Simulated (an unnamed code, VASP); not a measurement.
# Cross-check of SrClF between VASP and the unnamed code

Wanted: the spread between two codes on one cell, functional and k mesh.

Calculated with the unnamed code; plane waves, with VASP 6.6.1 beside it; single point at LDA.

### 1. Set-up

The structure is tetragonal, space group P4/nmm (No. 129). The conventional cell has a = 4.126 Å, b = 4.126 Å, c = 6.958 Å, α = 90.00°, β = 90.00°, γ = 90.00°. Sr has 4 F at 2.49 Å and 6 Cl at 3.07 to 3.89 Å nearest. Cl has 6 Sr at 3.07 to 3.89 Å nearest. Nearest to F lie 4 Sr at 2.49 Å. Farther neighbours and most contacts between anions are not listed.

As a file:

```xyz
6
Lattice="4.1259 0.0000 0.0000 0.0000 4.1259 0.0000 0.0000 0.0000 6.9579" Properties=species:S:1:pos:R:3 pbc="T T T"
Sr    2.0629    0.0000    1.4020
Sr    0.0000    2.0629    5.5559
Cl    2.0629    0.0000    4.4732
Cl    0.0000    2.0629    2.4847
F     0.0000    0.0000    0.0000
F     2.0629    2.0629    0.0000
```

### 2. VASP: single point, LDA

A single point gives forces, pressure and levels at one fixed geometry, so differences don't come from the geometry; what else differs is listed under the comparison.

Lines of VASP's logs that name or quote its potential files are left out.

INCAR

```
SYSTEM = SrClF
PREC = Accurate
ENCUT = 520
EDIFF = 1E-07
NELM = 100
ISMEAR = 0
SIGMA = 0.01
LREAL = .FALSE.
ALGO = Normal
GGA = CA
NBANDS = 30
LORBIT = 11
LWAVE = .FALSE.
LCHARG = .FALSE.
KPAR = 2
```

POSCAR

```
SrClF
1.0
    4.1259000000      0.0000000000      0.0000000000
    0.0000000000      4.1259000000      0.0000000000
    0.0000000000      0.0000000000      6.9579000000
Sr Cl F
2 2 2
Direct
    0.5000000000      0.0000000000      0.2015000000
    0.0000000000      0.5000000000      0.7985000000
    0.5000000000      0.0000000000      0.6429000000
    0.0000000000      0.5000000000      0.3571000000
    0.0000000000      0.0000000000      0.0000000000
    0.5000000000      0.5000000000      0.0000000000
```

KPOINTS

```
Automatic mesh
0
Gamma
6 6 4
0 0 0
```

The projector-augmented-wave data sets are Sr_sv, Cl and F (PBE family, release 64).

Command:

```bash
> mpirun -np 2 vasp_std
```

Numbers of over 12 decimals in the logs are rounded to 6 here.

The program printed:

```text
[banner, memory and clock lines left out]
running    2 mpi-ranks, on    1 nodes
 distrk:  each k-point on    1 cores,    2 groups
 distr:  one band on    1 cores,    1 groups

 POSCAR found type information on POSCAR SrClF
 POSCAR found :  3 types and       6 ions
|                                                                             |
|               ----> ADVICE to this user running VASP <----                  |
|                                                                             |
|     You enforced a specific xc type in the INCAR file but a different       |
|     [... a line on the potential file left out ...]
|     I HOPE YOU KNOW WHAT YOU ARE DOING!                                     |
|                                                                             |

 LDA part: xc-table for (Slater(with rela. corr.)+CA(PZ))
 , standard interpolation
 POSCAR, INCAR and KPOINTS ok, starting setup
 FFT: planning ... GRIDC
 FFT: planning ... GRID_SOFT
 FFT: planning ... GRID
 WAVECAR not read
 entering main loop
       N       E                     dE             d eps       ncg     rms          rms(c)
DAV:   1     0.318695896936E+03    0.31870E+03   -0.24052E+04  1800   0.148E+03
DAV:   2    -0.126886072378E+02   -0.33138E+03   -0.32012E+03  2368   0.323E+02
DAV:   3    -0.342335843971E+02   -0.21545E+02   -0.21477E+02  2582   0.801E+01
DAV:   4    -0.348776930806E+02   -0.64411E+00   -0.64317E+00  2688   0.119E+01
DAV:   5    -0.348932166135E+02   -0.15524E-01   -0.15522E-01  2310   0.150E+00    0.222E+01
DAV:   6    -0.333513137563E+02    0.15419E+01   -0.68869E+00  2088   0.136E+01    0.172E+01
DAV:   7    -0.332573217328E+02    0.93992E-01   -0.59060E-01  2450   0.434E+00    0.645E+00
DAV:   8    -0.332354250332E+02    0.21897E-01   -0.48898E-02  2606   0.155E+00    0.446E-01
DAV:   9    -0.332356151835E+02   -0.19015E-03   -0.12121E-02  2504   0.594E-01    0.251E-01
DAV:  10    -0.332355578912E+02    0.57292E-04   -0.19374E-03  2136   0.253E-01    0.855E-02
DAV:  11    -0.332355226571E+02    0.35234E-04   -0.30544E-04  2384   0.104E-01    0.574E-02
DAV:  12    -0.332355178032E+02    0.48539E-05   -0.46365E-05  2394   0.388E-02    0.221E-02
DAV:  13    -0.332355176061E+02    0.19711E-06   -0.60174E-06  2200   0.154E-02    0.809E-03
DAV:  14    -0.332355172570E+02    0.34903E-06   -0.30238E-06  2154   0.114E-02    0.273E-03
DAV:  15    -0.332355172799E+02   -0.22872E-07   -0.34344E-07  1912   0.330E-03
   1 F= -.33235517E+02 E0= -.33235517E+02  d E =-.528693E-72
```

OUTCAR, selected parts (step 2):

```text
ion  position               nearest neighbor table
   1  0.500  0.000  0.202-   5 2.49   6 2.49   6 2.49   5 2.49   3 3.07   4 3.11   4 3.11   4 3.11
                             4 3.11   3 3.89   2 4.05   2 4.05   2 4.05   2 4.05   2 5.08   2 5.08
   2  0.000  0.500  0.798-   5 2.49   6 2.49   5 2.49   6 2.49   4 3.07   3 3.11   3 3.11   3 3.11
                             3 3.11   4 3.89   1 4.05   1 4.05   1 4.05   1 4.05   1 5.08   1 5.08
   3  0.500  0.000  0.643-   1 3.07   2 3.11   2 3.11   2 3.11   2 3.11   1 3.89
   4  0.000  0.500  0.357-   2 3.07   1 3.11   1 3.11   1 3.11   1 3.11   2 3.89
   5  0.000  0.000  0.000-   1 2.49   2 2.49   2 2.49   1 2.49
   6  0.500  0.500  0.000-   1 2.49   2 2.49   1 2.49   2 2.49

  LATTYP: Found a simple tetragonal cell.
 ALAT       =     4.1259000000
 C/A-ratio  =     1.6863956955

 Subroutine GETGRP returns: Found 16 space group operations
 (whereof  8 operations were pure point group operations)

The static configuration has the point symmetry D_2d.
 The point group associated with its full space group is D_4h.

 Found     30 irreducible k-points:

   k-points           NKPTS =     30   k-points in BZ     NKDIM =     30   number of bands    NBANDS=     30

   dimension x,y,z NGX =    32 NGY =   32 NGZ =   54
   dimension x,y,z NGXF=    64 NGYF=   64 NGZF=  108

   ENCUT  =  520.0 eV  38.22 Ry    6.18 a.u.   7.67  7.67 12.94*2*pi/ulx,y,z

   NELECT =      48.0000    total number of electrons

 k-points in reciprocal lattice and weights: Automatic mesh
   0.00000000  0.00000000  0.00000000       0.007
   0.16666667  0.00000000  0.00000000       0.028
   0.33333333  0.00000000  0.00000000       0.028
   0.50000000  0.00000000  0.00000000       0.014
   0.16666667  0.16666667  0.00000000       0.028
   0.33333333  0.16666667  0.00000000       0.056
   0.50000000  0.16666667  0.00000000       0.028
   0.33333333  0.33333333  0.00000000       0.028
   0.50000000  0.33333333  0.00000000       0.028
[...]
0.50000000  0.33333333  0.50000000       0.028
   0.50000000  0.50000000  0.50000000       0.007

 average (electrostatic) potential at core
       1 -37.2128       2 -37.2128       3 -92.7122       4 -92.7122       5 -76.4513
       6 -76.4513

 E-fermi :   0.2840

 k-point     1 :       0.0000    0.0000    0.0000
  band No.  band energies     occupation
    ...
     20      -0.8154      2.00000
     21      -0.8154      2.00000
     22       0.1149      2.00000
     23       0.1588      2.00000
     24       0.1588      2.00000
     25       5.7646      0.00000
     26       5.9299      0.00000
     27       7.2871      0.00000
     28       7.6913      0.00000
     29       7.8542      0.00000
    ...

 k-point     2 :       0.1667    0.0000    0.0000
  band No.  band energies     occupation
    ...
     20      -0.9069      2.00000
     21      -0.7950      2.00000
     22      -0.1463      2.00000
     23       0.0458      2.00000
     24       0.0862      2.00000
     25       6.2625      0.00000
     26       6.5355      0.00000
     27       7.3889      0.00000
     28       7.6940      0.00000
     29       8.1049      0.00000
    ...

 k-point     3 :       0.3333    0.0000    0.0000
  band No.  band energies     occupation
    ...
     20      -1.0393      2.00000
     21      -0.7039      2.00000
     22      -0.3301      2.00000
     23      -0.2192      2.00000
     24      -0.0124      2.00000
     25       7.1784      0.00000
     26       7.2049      0.00000
     27       7.5402      0.00000
     28       7.6649      0.00000
     29       7.7246      0.00000
    ...

  Total       -3.0674087     -3.0674087     -2.9450414      0.0000000      0.0000000     -0.0000000
  in kB      -41.4922175    -41.4922175    -39.8369806      0.0000000      0.0000000     -0.0000000
  external PRESSURE =     -40.9404719 kB  Pullay stress =       0.0000000 kB

  energy-cutoff  :      520.00
  volume of cell :      118.44
      direct lattice vectors                 reciprocal lattice vectors
     4.125900000  0.000000000  0.000000000     0.242371361  0.000000000  0.000000000
     0.000000000  4.125900000  0.000000000     0.000000000  0.242371361  0.000000000
     0.000000000  0.000000000  6.957900000     0.000000000  0.000000000  0.143721525

 POSITION                                       TOTAL-FORCE (eV/Angst)
 -----------------------------------------------------------------------------------
      2.06295      0.00000      1.40202         0.000000     -0.000000     -0.190888
      0.00000      2.06295      5.55588         0.000000      0.000000      0.190888
      2.06295      0.00000      4.47323        -0.000000     -0.000000      0.061315
      0.00000      2.06295      2.48467        -0.000000     -0.000000     -0.061315
      0.00000      0.00000      0.00000         0.000000     -0.000000     -0.000000
      2.06295      2.06295      0.00000         0.000000      0.000000     -0.000000
 -----------------------------------------------------------------------------------
    total drift:                                0.000000     -0.000000     -0.000000

  FREE ENERGIE OF THE ION-ELECTRON SYSTEM (eV)
  ---------------------------------------------------
  free  energy   TOTEN  =       -33.2355172799 eV

  energy  without entropy=      -33.2355172799  energy(sigma->0) =      -33.23551728

 total charge
# of ion       s       p       d       tot
------------------------------------------
    1        1.994   5.725   0.178   7.898
    2        1.994   5.725   0.178   7.898
    3        1.574   3.517   0.000   5.091
    4        1.574   3.517   0.000   5.091
    5        1.725   4.349   0.000   6.074
    6        1.725   4.349   0.000   6.074
--------------------------------------------------
tot         10.587  27.182   0.357  38.126

[... 3 further parts left out ...]
```

The PAW data sets were made with PBE, though LDA sets exist; this is a small mismatch.

### 3. The unnamed code: single point, LDA

The unnamed code runs on its default PAW (the set named soft_2) files.

The same cell, functional (in two slightly different forms), mesh and smearing now go to the unnamed code, which takes its cutoff from its data sets.

input.yaml

```yaml
crystal:
  lattice:
    - [4.1259, 0.0, 0.0]
    - [0.0, 4.1259, 0.0]
    - [0.0, 0.0, 6.9579]
  atoms:
    - { symbol: Sr, position: [0.5, 0.0, 0.2015] }
    - { symbol: Sr, position: [0.0, 0.5, 0.7985] }
    - { symbol: Cl, position: [0.5, 0.0, 0.6429] }
    - { symbol: Cl, position: [0.0, 0.5, 0.3571] }
    - { symbol: F, position: [0.0, 0.0, 0.0] }
    - { symbol: F, position: [0.5, 0.5, 0.0] }
hamiltonian:
  xc: lda
  pseudopotentials: { kind: paw }
kpoints:
  mp_grid: { grid: [6, 6, 4] }
scf:
  occupations: { method: gaussian, width: 0.01 }
  n_extra_bands: 5
output:
  forces: true
  stress: true
  eigenvalues: true
```

Command:

```bash
> dft run input.yaml --threads 4 --pin off --max-ram 9216MiB --backend cpu --events-out ev --progress --plain --runs-dir out
```

The program printed:

```text
scf.n_extra_bands = 5 over 24 filled bands (N_el = 48.0): the run solves 29 bands
Engine: dft, x86_64-unknown-linux-gnu
Pseudopotentials: kind: paw
Pseudopotential: Sr, paw, valence charge 10, recommended cutoff 420 eV (normal), Sr.paw
Pseudopotential: Cl, paw, valence charge 7, recommended cutoff 420 eV (normal), Cl.paw
Pseudopotential: F, paw, valence charge 7, recommended cutoff 420 eV (normal), F.paw
Functional definition: SPW92
  exchange = slater_x
  correlation = pw_c
Crystal: 6 atoms, lattice volume = 118.445 Å³
Basis set: ecut = 420 eV, 2311 PW (Γ)
Bands: 29, of which v1, the nominal top of the filled ones, is band 24 counted from 1 (23 counted from 0)
Symmetry: 16 space group operations
Space group: P4/nmm (ITA 129), of the structure as read, at distance tolerance 4.9e-5 Å
k-points: 30 of 144
Non-local potential: Sr, projectors of the file, l = 0: 3, l = 1: 2, l = 2: 2
Non-local potential: Cl, projectors of the file, l = 0: 2, l = 1: 2, l = 2: 2
Non-local potential: F, projectors of the file, l = 0: 2, l = 1: 2, l = 2: 1
PAW form: soft (Blöchl's): semilocal exchange-correlation on the pseudo side does not see the compensation charge
PAW frozen core: Sr, regenerated for the run's functional, and the local potential with it (the file was generated under x = pbe(κ = 0.804, μ = 0.219515), c = pbe(β = 0.066725))
PAW frozen core: Cl, regenerated for the run's functional, and the local potential with it (the file was generated under x = pbe(κ = 0.804, μ = 0.219515), c = pbe(β = 0.066725))
PAW frozen core: F, regenerated for the run's functional, and the local potential with it (the file was generated under x = pbe(κ = 0.804, μ = 0.219515), c = pbe(β = 0.066725))
PAW one-centre angular grid: Sr, 110 points (default); XC on 64 Gauss nodes
PAW one-centre angular grid: Cl, 110 points (default); XC on 64 Gauss nodes
PAW one-centre angular grid: F, 110 points (default); XC on 64 Gauss nodes
Initial density: superposition of atomic densities (neutral atoms: chi_scale 0, normalization atom), corrected by the library's trained network
Initial wavefunctions: pseudopotential atomic-orbital guess
Functional: x = slater, c = lda
SCF iter   1: F=—  HF=-10578.737781 eV  |F-HF|=—  |Δ(HF+E_count)|=         —  Δρ=1.29e-2  dr2=1.52e-1  ethr=1.77e-3  ⟨swp⟩=10.8  Hψ=5471  notcnv=0
preconditioner: auto → Resta (q_TF=auto, 2.347 Å⁻¹)  ε∞=3.2  [insulator: Δε(μ)=5.457 eV  Ē_g=15.148 eV  σ=0.010 eV  W_gap=1.00  n_scr=28 (ndim 8)  ℏωp=22.6 eV  f_vac=0.002  D(μ)=0.00/eV (n_scr^D=0)  ε∞_Penn≈3.2]
SCF iter   2: F=—  HF=-10578.696536 eV  |F-HF|=—  |Δ(HF+E_count)|=   4.12e-2  Δρ=4.58e-3  dr2=1.38e-2  ethr=3.18e-4  ⟨swp⟩=2.8  Hψ=1948  notcnv=0  defer=28
SCF iter   3: F=—  HF=-10578.693388 eV  |F-HF|=—  |Δ(HF+E_count)|=   3.15e-3  Δρ=1.96e-3  dr2=3.39e-3  ethr=2.88e-5  ⟨swp⟩=2.9  Hψ=1562  notcnv=0  defer=30
SCF iter   4: F=—  HF=-10578.692623 eV  |F-HF|=—  |Δ(HF+E_count)|=   7.65e-4  Δρ=5.61e-4  dr2=3.32e-4  ethr=7.07e-6  ⟨swp⟩=2.8  Hψ=1162  notcnv=0  defer=30
SCF iter   5: F=—  HF=-10578.692558 eV  |F-HF|=—  |Δ(HF+E_count)|=   6.53e-5  Δρ=7.66e-5  dr2=6.90e-6  ethr=6.92e-7  ⟨swp⟩=2.0  Hψ=1095  notcnv=0  defer=30
SCF iter   6: F=—  HF=-10578.692564 eV  |F-HF|=—  |Δ(HF+E_count)|=   6.59e-6  Δρ=7.62e-6  dr2=7.45e-8  ethr=2.08e-10  ⟨swp⟩=10.2  Hψ=5466  notcnv=0
SCF iter   7: F=-10578.692564 eV  HF=-10578.692564 eV  |F-HF|=1.86e-10  |Δ(HF+E_count)|=   1.26e-8  Δρ=1.68e-6  dr2=2.58e-9  ethr=1.55e-10  ⟨swp⟩=3.1  Hψ=3393  notcnv=0
SCF 1 converged in 7 iterations: F = -10578.692564 eV  dr2 = 2.58e-9
  greatest PAW one-centre occupation: 0.986 electrons in one spin orbital (limit 2), on the Sr atom at site 1 (counted from 0), in its partial waves of l = 0
SCF converged after 7 iterations
Free energy (F): -10578.692564 eV
Harris-Foulkes:  -10578.692564 eV  (|F-HF|=1.86e-10)
Internal energy: -10578.692564 eV  (E = F + TS)
E sigma→0 (E₀):  -10578.692564 eV
Fermi energy:    7.098452 eV
--- Per-component energies (eV) ---
  E_band       = -257.208144
  E_kinetic    = 1224.094295
  E_local      = -3079.783576  (includes V_loc(G=0)·N_el)
  E_nonlocal   = 623.775232
  E_hartree    = 981.560867
  E_xc         = -712.991964
  E_vxc        = -771.110441  (∫ρ·V_xc dr)
  E_paw        = -6819.673400  (= ΣΔE_a)
  E_vpaw       = -217.310431  (= ΣTr[D̂ρ^β])
  E_aug_tail   = 0.004263  (compensation charges beyond the density's cutoff)
  E_ewald      = -2796.874040
  E_core_change = 1.195758  (= ΣΔE_core)
  E_smearing   = -0.000000  (= −TS)
  E_closure    = 0.000000  (closes the sum)
  Σ components = -10578.692564   (vs F -10578.692564, Δ=0.00e0)
--- Forces (eV/Å), atoms counted from 1 ---
  atom   1  Sr     0.00000000     0.00000000    -0.24181711
  atom   2  Sr     0.00000000     0.00000000     0.24181711
  atom   3  Cl     0.00000000     0.00000000     0.06353403
  atom   4  Cl     0.00000000     0.00000000    -0.06353403
  atom   5  F      0.00000000     0.00000000    -0.00000000
  atom   6  F      0.00000000     0.00000000     0.00000000
  max |Σ_I F_I| component: 0.00e0 eV/Å
--- Stress (GPa, compression-positive) ---
       -4.439524       0.000000       0.000000
        0.000000      -4.439524       0.000000
        0.000000       0.000000      -4.244347
  P = ⅓ Tr σ = -4.3745 GPa (-43.745 kbar)
--- Band table (eV; the first three rows and the last of 30) ---
  k-point 0: bands = [... 20 lower, 3.3240, 4.2511, 4.2944, 4.2944, 9.9025, 10.0584, 11.4284, 11.8191, ... 1 higher]
  k-point 1: bands = [... 20 lower, 3.3910, 4.0003, 4.2694, 4.2694, 10.1199, 10.4909, 11.4387, 11.8882, ... 1 higher]
  k-point 2: bands = [... 20 lower, 3.4582, 3.6394, 4.2410, 4.2410, 10.7054, 10.7099, 11.1719, 11.7675, ... 1 higher]
  k-point 29: bands = [... 20 lower, 3.6991, 3.6991, 3.8589, 3.8589, 12.4158, 12.4158, 12.6191, 12.6191, ... 1 higher]
```

Wall time 3.1 s (4 threads of AMD EPYC 7B13 (Zen 3), shared host); peak memory 0.48 GiB; 6.7 s of CPU time.

The run ends at a pressure of -4.37 GPa, with forces up to 0.24 eV/Å.

### 4. Comparison

Known differences besides the potentials themselves: the two LDA forms differ slightly; the cutoff is 420 eV in the unnamed code and 520 eV in VASP; the unnamed code makes its cores anew for this functional, VASP keeps those of its PBE data sets; VASP's log shows a relativistic correction to its local exchange, the unnamed code's none. Total energies have different zeros and are not compared.

The two programs side by side:

| quantity | unnamed code | VASP | difference |
| --- | --- | --- | --- |
| pressure (GPa) | -4.37 | -4.09 | -0.28 |
| pressure without the unnamed code's Pulay correction (GPa) | -4.66 | -4.09 | -0.57 |
| gap on the k mesh (eV) | 5.608 | 5.606 | +0.002 |

Forces (eV/Å; atoms numbered as in POSCAR):

| atom | unnamed code x, y, z | VASP x, y, z |
| --- | --- | --- |
| Sr1 | 0.000, 0.000, -0.242 | 0.000, 0.000, -0.191 |
| Sr2 | 0.000, 0.000, 0.242 | 0.000, 0.000, 0.191 |
| Cl3 | 0.000, 0.000, 0.064 | 0.000, 0.000, 0.061 |
| Cl4 | 0.000, 0.000, -0.064 | 0.000, 0.000, -0.061 |
| F5 | 0.000, 0.000, 0.000 | 0.000, 0.000, 0.000 |
| F6 | 0.000, 0.000, 0.000 | 0.000, 0.000, 0.000 |

The forces differ by 17 meV/Å r.m.s., which is 25.4 % of the r.m.s. force of 0.07 eV/Å (both taken over all components). A gap on the mesh is an upper bound, since the band edges may lie between its points. The unnamed code's pressure holds a Pulay correction of 0.29 GPa; VASP's holds none.

### 5. Further runs

Further runs change the set-up of one program: the unnamed code's method, potentials or start, or VASP's data sets, cutoff or form of LDA. The table gives the unnamed code less VASP for each quantity, since a change that brings one quantity closer may part another.

| run | r.m.s. force difference (meV/Å) | pressure (GPa) | gap on the k mesh (eV) | pressure without the unnamed code's Pulay correction (GPa) |
| --- | --- | --- | --- | --- |
| as above | 17 | -0.28 | 0.0022 | -0.57 |
| cores kept as stored | 17 | -0.25 | -0.0021 | -0.49 |
| unnamed code's all-electron LAPW method | 17 | -0.27 | 1.0e-4 |  |
| unnamed code's larger PAW set (cutoff 1300 eV) | 17 | -0.28 | 0.0012 |  |
| norm-conserving potentials (cutoff 1143 eV) | 21 | -0.36 | 0.0082 |  |

Wall times of the further runs, in the table's order: the unnamed code 1.4 s, the unnamed code 13 s, the unnamed code 7.4 s and the unnamed code 5.1 s, on 4 threads of AMD EPYC 7B13 (Zen 3), shared host.

### 6. Summary of results

```json
{
  "r.m.s. force difference (single point, LDA)": "17 meV/Å"
}
```

The r.m.s. force difference is 17 meV/Å (single point, LDA), beyond the 12 meV/Å picked in this series as the mark of a large difference. Single point, LDA, cores kept as stored: the difference in gap on the k mesh goes from 0.0022 to -0.0021 eV. Single point, LDA, the unnamed code's all-electron LAPW method: the difference in gap on the k mesh goes from 0.0022 to 1.0e-4 eV. Single point, LDA, the unnamed code's larger PAW set (cutoff 1300 eV): the difference in gap on the k mesh goes from 0.0022 to 0.0012 eV. How closely two codes agree says nothing of how well the functional describes the real material.

[Lines on the potential files, build, host, timing and source positions are cut from VASP's logs without a mark.]

[Logs are printed without paths, hosts, clocks, repeated set-up lines and the standing remarks that a program may print on its own settings, such as how far it seeks lower states.]

[Hosts, paths, dates, database ids (printed as entryN), source tags and the programs' standing remarks are cut or masked in the printed files.]

[VASP's PBE data sets in a run with another functional are called a small mismatch above; for pressures it isn't always small: they can move by 1 GPa and more.]
